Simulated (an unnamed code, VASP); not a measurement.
# Cross-check of Ti3InC between VASP and the unnamed code

Wanted: the spread between two codes on one cell, functional and k mesh. The cell is taken from a series of runs on this material, whose earlier steps may have relaxed, scaled, displaced or heated it; both programs get it as it stands.

Program: the unnamed code. Level of theory: plane waves, with VASP 6.6.1 beside it; PBEsol. Results are calculated unless marked as measured.

## (1) The starting structure

It takes space group Pm-3m (No. 221, cubic). Conventional cell: a = 4.198 Å, b = 4.198 Å, c = 4.198 Å, α = 90.00°, β = 90.00°, γ = 90.00°. Nearest to Ti lie 2 C at 2.10 Å and 4 In at 2.97 Å and 8 Ti at 2.97 Å. In has 12 Ti at 2.97 Å nearest. C has 6 Ti at 2.10 Å nearest. Farther neighbours are not listed.

Structure file:

```cif
data_structure
_symmetry_space_group_name_H-M 'P 1'
_symmetry_Int_Tables_number 1
_cell_length_a 4.1984
_cell_length_b 4.1984
_cell_length_c 4.1984
_cell_angle_alpha 90.000
_cell_angle_beta 90.000
_cell_angle_gamma 90.000
_cell_volume 74.00
loop_
_atom_site_label
_atom_site_type_symbol
_atom_site_fract_x
_atom_site_fract_y
_atom_site_fract_z
_atom_site_occupancy
Ti1 Ti 0.50000 0.50000 0.00000 1
Ti2 Ti 0.50000 0.00000 0.50000 1
Ti3 Ti 0.00000 0.50000 0.50000 1
In4 In 0.00000 0.00000 0.00000 1
C5 C 0.50000 0.50000 0.50000 1
```

## (2) VASP: zone-centre phonons, PBEsol

Second derivatives magnify differences that forces hide, and they need a tight electronic threshold.

Lines of VASP's logs that name or quote its potential files are left out.

Contents of INCAR:

```
SYSTEM = Ti3InC
PREC = Accurate
ENCUT = 600
EDIFF = 1E-08
NELM = 120
ISMEAR = 1
SIGMA = 0.2
LREAL = .FALSE.
ALGO = Normal
GGA = PS
NBANDS = 32
LASPH = .TRUE.
LORBIT = 11
LWAVE = .FALSE.
LCHARG = .FALSE.
ISIF = 2
IBRION = 8
GGA_COMPAT = .FALSE.
KPAR = 2
```

Contents of POSCAR:

```
Ti3InC
1.0
    4.1984094023      0.0000000000      0.0000000000
    0.0000000000      4.1984094023      0.0000000000
    0.0000000000      0.0000000000      4.1984094023
Ti In C
3 1 1
Direct
    0.5000000000      0.5000000000      0.0000000000
    0.5000000000      0.0000000000      0.5000000000
    0.0000000000      0.5000000000      0.5000000000
    0.0000000000      0.0000000000      0.0000000000
    0.5000000000      0.5000000000      0.5000000000
```

Contents of KPOINTS:

```
Automatic mesh
0
Gamma
8 8 8
0 0 0
```

PAW data sets: Ti_sv, In_d and C (PBE family, release 64).

Started as:

```
> mpirun -np 2 vasp_std
```

Numbers of over 12 decimals in the logs are rounded to 6 here.

The program printed:

```text
[banner, memory and clock lines left out]
running    2 mpi-ranks, on    1 nodes
 distrk:  each k-point on    1 cores,    2 groups
 distr:  one band on    1 cores,    1 groups

 POSCAR found type information on POSCAR TiInC
 POSCAR found :  3 types and       5 ions
|                                                                             |
|               ----> ADVICE to this user running VASP <----                  |
|                                                                             |
|     You enforced a specific xc type in the INCAR file but a different       |
|     [... a line on the potential file left out ...]
|     I HOPE YOU KNOW WHAT YOU ARE DOING!                                     |
|                                                                             |

 LDA part: xc-table for (Slater+PW92), standard interpolation
 POSCAR, INCAR and KPOINTS ok, starting setup
 FFT: planning ... GRIDC
 FFT: planning ... GRID_SOFT
 FFT: planning ... GRID
 WAVECAR not read
 entering main loop
       N       E                     dE             d eps       ncg     rms          rms(c)
DAV:   1     0.679732729409E+03    0.67973E+03   -0.28783E+04  2240   0.237E+03
DAV:   2     0.441913968264E+02   -0.63554E+03   -0.62721E+03  2248   0.632E+02
DAV:   3    -0.403622886566E+02   -0.84554E+02   -0.83524E+02  3504   0.206E+02
DAV:   4    -0.497319347558E+02   -0.93696E+01   -0.92461E+01  3576   0.595E+01
DAV:   5    -0.503268489030E+02   -0.59491E+00   -0.59448E+00  3264   0.130E+01    0.240E+01
DAV:   6    -0.407799236073E+02    0.95469E+01   -0.69359E+01  3176   0.549E+01    0.660E+00
DAV:   7    -0.407888677006E+02   -0.89441E-02   -0.53263E+00  3192   0.139E+01    0.407E+00
DAV:   8    -0.407634798359E+02    0.25388E-01   -0.53370E-01  3320   0.395E+00    0.193E+00
DAV:   9    -0.407606595812E+02    0.28203E-02   -0.20100E-01  3328   0.232E+00    0.755E-01
DAV:  10    -0.407560042512E+02    0.46553E-02   -0.64264E-02  2984   0.158E+00    0.172E-01
DAV:  11    -0.407565437980E+02   -0.53955E-03   -0.23516E-03  3416   0.393E-01    0.588E-02
DAV:  12    -0.407565320318E+02    0.11766E-04   -0.20515E-04  3392   0.103E-01    0.239E-02
DAV:  13    -0.407565271275E+02    0.49043E-05   -0.21642E-05  3416   0.294E-02    0.980E-03
DAV:  14    -0.407565249483E+02    0.21791E-05   -0.20958E-05  3232   0.295E-02    0.617E-03
DAV:  15    -0.407565245776E+02    0.37074E-06   -0.22851E-06  3328   0.922E-03    0.180E-03
DAV:  16    -0.407565247106E+02   -0.13301E-06   -0.97767E-08  2784   0.224E-03    0.595E-04
DAV:  17    -0.407565246840E+02    0.26627E-07   -0.98266E-09  1968   0.810E-04    0.181E-04
DAV:  18    -0.407565246976E+02   -0.13600E-07   -0.14346E-08  2128   0.624E-04    0.167E-04
DAV:  19    -0.407565246915E+02    0.60636E-08   -0.13485E-09  1840   0.342E-04
   1 F= -.40756525E+02 E0= -.40755885E+02  d E =-.191841E-02
 Linear response reoptimize wavefunctions to high precision
DAV:   1    -0.407565246902E+02    0.12533E-08   -0.55297E-10  1832   0.236E-04
DAV:   2    -0.407565246902E+02    0.90949E-11   -0.25593E-10  1816   0.139E-04
 Linear response DOF=           4
 Linear response progress:
  Degree of freedom:   1/  4
       N       E                     dE             d eps       ncg     rms          rms(c)
RMM:   1    -0.761271529379E+00   -0.76127E+00    0.10396E+01  8597   0.943E+01
RMM:   2    -0.721563172149E+00    0.39708E-01   -0.32591E-01 15426   0.335E+00    0.185E-01
RMM:   3    -0.720930596423E+00    0.63258E-03   -0.27359E-02 16848   0.914E-01    0.780E-02
RMM:   4    -0.721308588557E+00   -0.37799E-03   -0.11528E-02 19038   0.494E-01    0.195E-02
RMM:   5    -0.722575245769E+00   -0.12667E-02   -0.33369E-03 20133   0.225E-01    0.135E-02
RMM:   6    -0.722981697655E+00   -0.40645E-03   -0.12380E-03 20207   0.122E-01    0.133E-02
RMM:   7    -0.723347486199E+00   -0.36579E-03   -0.44167E-04 19662   0.740E-02    0.606E-03
RMM:   8    -0.723610171307E+00   -0.26269E-03   -0.23714E-04 20065   0.469E-02    0.167E-03
RMM:   9    -0.723645780585E+00   -0.35609E-04   -0.10441E-04 21212   0.303E-02    0.125E-03
RMM:  10    -0.723654939775E+00   -0.91592E-05   -0.63319E-05 20686   0.200E-02    0.115E-03
RMM:  11    -0.723663675671E+00   -0.87359E-05   -0.35644E-05 21119   0.142E-02    0.110E-03
RMM:  12    -0.723665879854E+00   -0.22042E-05   -0.27994E-05 21187   0.104E-02    0.118E-03
 first order change of Fermi-energy   0.40672E-03
 force on displaced ion       1 direction 1 : -10.651   0.000   0.000
 Linear response progress:
  Degree of freedom:   2/  4
       N       E                     dE             d eps       ncg     rms          rms(c)
RMM:   1    -0.656209238660E+00   -0.65621E+00    0.15583E+01  5357   0.913E+01
RMM:   2    -0.627953382426E+00    0.28256E-01   -0.27685E-01  9269   0.308E+00    0.213E-01
RMM:   3    -0.626666672145E+00    0.12867E-02   -0.30011E-02 10258   0.904E-01    0.975E-02
RMM:   4    -0.626604528696E+00    0.62143E-04   -0.12154E-02 11316   0.484E-01    0.203E-02
RMM:   5    -0.627375034751E+00   -0.77051E-03   -0.37104E-03 12155   0.228E-01    0.148E-02
RMM:   6    -0.627650971298E+00   -0.27594E-03   -0.16151E-03 12247   0.132E-01    0.163E-02
RMM:   7    -0.627907637370E+00   -0.25667E-03   -0.62957E-04 11877   0.819E-02    0.133E-02
RMM:   8    -0.628376070371E+00   -0.46843E-03   -0.35996E-04 11367   0.594E-02    0.294E-03
RMM:   9    -0.628482915502E+00   -0.10685E-03   -0.19248E-04 12379   0.394E-02    0.285E-03
RMM:  10    -0.628411109987E+00    0.71806E-04   -0.13291E-04 11915   0.274E-02    0.147E-03
RMM:  11    -0.628418454677E+00   -0.73447E-05   -0.87826E-05 12427   0.203E-02    0.141E-03
RMM:  12    -0.628400012765E+00    0.18442E-04   -0.75739E-05 11839   0.164E-02    0.241E-03
RMM:  13    -0.628438720857E+00   -0.38708E-04   -0.58960E-05 10798   0.155E-02    0.767E-04
RMM:  14    -0.628449266724E+00   -0.10546E-04   -0.47129E-05 11940   0.116E-02    0.735E-04
[...]
RMM:  27    -0.628454312197E+00   -0.23983E-06   -0.79347E-06 11856   0.362E-03    0.215E-04
RMM:  28    -0.628454626443E+00   -0.31425E-06   -0.70171E-06 11927   0.332E-03    0.228E-04
RMM:  29    -0.628454681806E+00   -0.55364E-07   -0.64570E-06 11864   0.314E-03    0.275E-04
RMM:  30    -0.628454853455E+00   -0.17165E-06   -0.58769E-06 12564   0.296E-03    0.298E-04
RMM:  31    -0.628454972766E+00   -0.11931E-06   -0.51087E-06 11903   0.280E-03    0.333E-04
RMM:  32    -0.628455128500E+00   -0.15573E-06   -0.46440E-06 12347   0.265E-03    0.352E-04
RMM:  33    -0.628455256546E+00   -0.12805E-06   -0.42582E-06 12207   0.251E-03    0.375E-04
RMM:  34    -0.628455523779E+00   -0.26723E-06   -0.33833E-06 12314   0.241E-03    0.371E-04
 first order change of Fermi-energy   0.38887E-03
 force on displaced ion       1 direction 3 :   0.000  -0.000 -20.935
 Linear response progress:
  Degree of freedom:   3/  4
       N       E                     dE             d eps       ncg     rms          rms(c)
RMM:   1    -0.236985300190E+00   -0.23699E+00   -0.78180E-02  6720   0.417E+00
RMM:   2    -0.238190057535E+00   -0.12048E-02   -0.34723E-02  8495   0.836E-01    0.820E-02
RMM:   3    -0.238295657701E+00   -0.10560E-03   -0.50809E-03  9672   0.330E-01    0.422E-02
RMM:   4    -0.238395347647E+00   -0.99690E-04   -0.76177E-04 10639   0.134E-01    0.344E-02
RMM:   5    -0.238647489391E+00   -0.25214E-03   -0.26013E-04 10724   0.723E-02    0.419E-03
RMM:   6    -0.238627088507E+00    0.20401E-04   -0.10266E-04 11097   0.369E-02    0.280E-03
RMM:   7    -0.238628436195E+00   -0.13477E-05   -0.45921E-05 11620   0.223E-02    0.201E-03
RMM:   8    -0.238626499535E+00    0.19367E-05   -0.22322E-05 11656   0.143E-02    0.128E-03
RMM:   9    -0.238625214559E+00    0.12850E-05   -0.96822E-06 12078   0.939E-03    0.101E-03
RMM:  10    -0.238620059730E+00    0.51548E-05   -0.45335E-06 11821   0.638E-03    0.523E-04
RMM:  11    -0.238618622823E+00    0.14369E-05   -0.16428E-06 12190   0.444E-03    0.133E-04
RMM:  12    -0.238618250848E+00    0.37198E-06   -0.16918E-06 11834   0.317E-03    0.193E-04
RMM:  13    -0.238618152012E+00    0.98836E-07    0.33375E-07 12612   0.232E-03    0.230E-04
RMM:  14    -0.238619070049E+00   -0.91804E-06   -0.19510E-08 12017   0.179E-03    0.454E-04
RMM:  15    -0.238618178647E+00    0.89140E-06    0.76223E-07 11645   0.142E-03    0.333E-04
RMM:  16    -0.238618590774E+00   -0.41213E-06    0.15287E-07 12182   0.115E-03    0.439E-04
RMM:  17    -0.238618010754E+00    0.58002E-06    0.36510E-07 11693   0.970E-04    0.321E-04
RMM:  18    -0.238617263532E+00    0.74722E-06    0.90658E-08 11373   0.874E-04    0.109E-04
RMM:  19    -0.238617163511E+00    0.10002E-06    0.21172E-07 12553   0.736E-04    0.964E-05
RMM:  20    -0.238617262300E+00   -0.98790E-07    0.13865E-07 12203   0.659E-04    0.104E-04
RMM:  21    -0.238617175753E+00    0.86547E-07    0.13270E-07 12109   0.595E-04    0.102E-04
 first order change of Fermi-energy  -0.45921E-04
 force on displaced ion       4 direction 1 :  -7.504  -0.000  -0.000
 Linear response progress:
  Degree of freedom:   4/  4
       N       E                     dE             d eps       ncg     rms          rms(c)
RMM:   1    -0.134451460391E+00   -0.13445E+00   -0.29315E-02  8789   0.178E+00
RMM:   2    -0.123009763776E+00    0.11442E-01   -0.20631E-02  9939   0.512E-01    0.129E-01
RMM:   3    -0.123674647055E+00   -0.66488E-03   -0.59341E-03 10176   0.260E-01    0.680E-02
RMM:   4    -0.124698024235E+00   -0.10234E-02   -0.23831E-03 10480   0.163E-01    0.164E-02
RMM:   5    -0.124756123542E+00   -0.58099E-04   -0.87577E-04 11182   0.899E-02    0.157E-02
RMM:   6    -0.124829797574E+00   -0.73674E-04   -0.41123E-04 11080   0.550E-02    0.731E-03
RMM:   7    -0.124927268046E+00   -0.97470E-04   -0.18589E-04 11608   0.354E-02    0.275E-03
RMM:   8    -0.124915466430E+00    0.11802E-04   -0.82579E-05 12056   0.217E-02    0.104E-03
RMM:   9    -0.124927094906E+00   -0.11628E-04   -0.45081E-05 11714   0.143E-02    0.804E-04
RMM:  10    -0.124928254227E+00   -0.11593E-05   -0.17272E-05 12153   0.940E-03    0.467E-04
RMM:  11    -0.124935974872E+00   -0.77206E-05   -0.65346E-06 11842   0.663E-03    0.154E-04
RMM:  12    -0.124937682639E+00   -0.17078E-05   -0.41929E-06 12609   0.463E-03    0.125E-04
RMM:  13    -0.124939166575E+00   -0.14839E-05   -0.63317E-07 12081   0.339E-03    0.473E-05
RMM:  14    -0.124939020788E+00    0.14579E-06   -0.18392E-06 12601   0.252E-03    0.767E-05
RMM:  15    -0.124940226843E+00   -0.12061E-05   -0.12578E-06 11491   0.199E-03    0.171E-05
RMM:  16    -0.124940417044E+00   -0.19020E-06   -0.19091E-06 12439   0.153E-03    0.320E-05
RMM:  17    -0.124940644213E+00   -0.22717E-06   -0.52862E-07 12513   0.122E-03    0.294E-05
RMM:  18    -0.124940956379E+00   -0.31217E-06   -0.14340E-06 11836   0.990E-04    0.299E-05
RMM:  19    -0.124941082555E+00   -0.12618E-06   -0.16787E-07 12322   0.815E-04    0.310E-05
 first order change of Fermi-energy  -0.46817E-03
 force on displaced ion       5 direction 1 : -15.682  -0.000   0.000
 Linear response finished
```

Hardware: 2 MPI ranks of Intel Xeon 6975P-C (Granite Rapids), shared host.

[end of part 1 of 3]

[Lines on the potential files, build, host, timing and source positions are cut from VASP's logs without a mark.]

[Logs are printed without paths, hosts, clocks, repeated set-up lines and the standing remarks that a program may print on its own settings, such as how far it seeks lower states.]

[Hosts, paths, dates, database ids (printed as entryN), source tags and the programs' standing remarks are cut or masked in the printed files.]

[VASP runs that did not converge can be left out without a line of their own.]
